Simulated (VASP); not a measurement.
A run of VASP 6.6.1:

INCAR

```
SYSTEM = Y3Hg3CO
PREC = Accurate ; ENCUT = 520
EDIFF = 1E-6 ; ISMEAR = 0
SIGMA = 0.1 ; LREAL = .False.
LASPH = .True. ; NELM = 100
ALGO = Fast ; ISIF = 2
LWAVE = .False. ; LCHARG = .False.
LDIPOL = .True. ; IDIPOL = 3
DIPOL = 0.5 0.5 0.491 ; GGA = PE
NBANDS = 50
```

Contents of KPOINTS:

```
Automatic mesh
0
Gamma
  8 6 1
  0 0 0
```

POSCAR

```
Y3Hg3CO
1.0
    3.7274122080      0.0000000000      0.0000000000
    0.0000000000      5.2713568972      0.0000000000
    0.0000000000      0.0000000000     25.4213568972
Y Hg C O
3 3 1 1
Direct
    0.5000000000      0.0000000000      0.3343645280
    0.5000000000      0.5000000000      0.4389585729
    0.5000000000      0.0000000000      0.5331283340
    0.0000000000      0.5000000000      0.3343645280
    0.0000000000      0.0000000000      0.4310980487
    0.0000000000      0.5000000000      0.5395170494
    0.0000000000      0.5000000000      0.6351097016
    0.0000000000      0.5000000000      0.6803570069
```

Potentials or basis: VASP PAW PBE potentials, release 64 (Y_sv, Hg, C, O).

Run with:

```console
$ cat potpaw_PBE.64/Y_sv/POTCAR potpaw_PBE.64/Hg/POTCAR potpaw_PBE.64/C/POTCAR potpaw_PBE.64/O/POTCAR > POTCAR
$ mpirun -np 1 vasp_std > vasp.out
```

Hardware: 1 thread of Intel(R) Xeon(R) Platinum 8488C (Sapphire Rapids), with other jobs on the host.

How long does it take, and how much memory?

Run time: 18 min on 1 thread of Intel(R) Xeon(R) Platinum 8488C (Sapphire Rapids), with other jobs on the host, peak memory 0.76 GiB. Counts: scf iterations 30, k points 20.
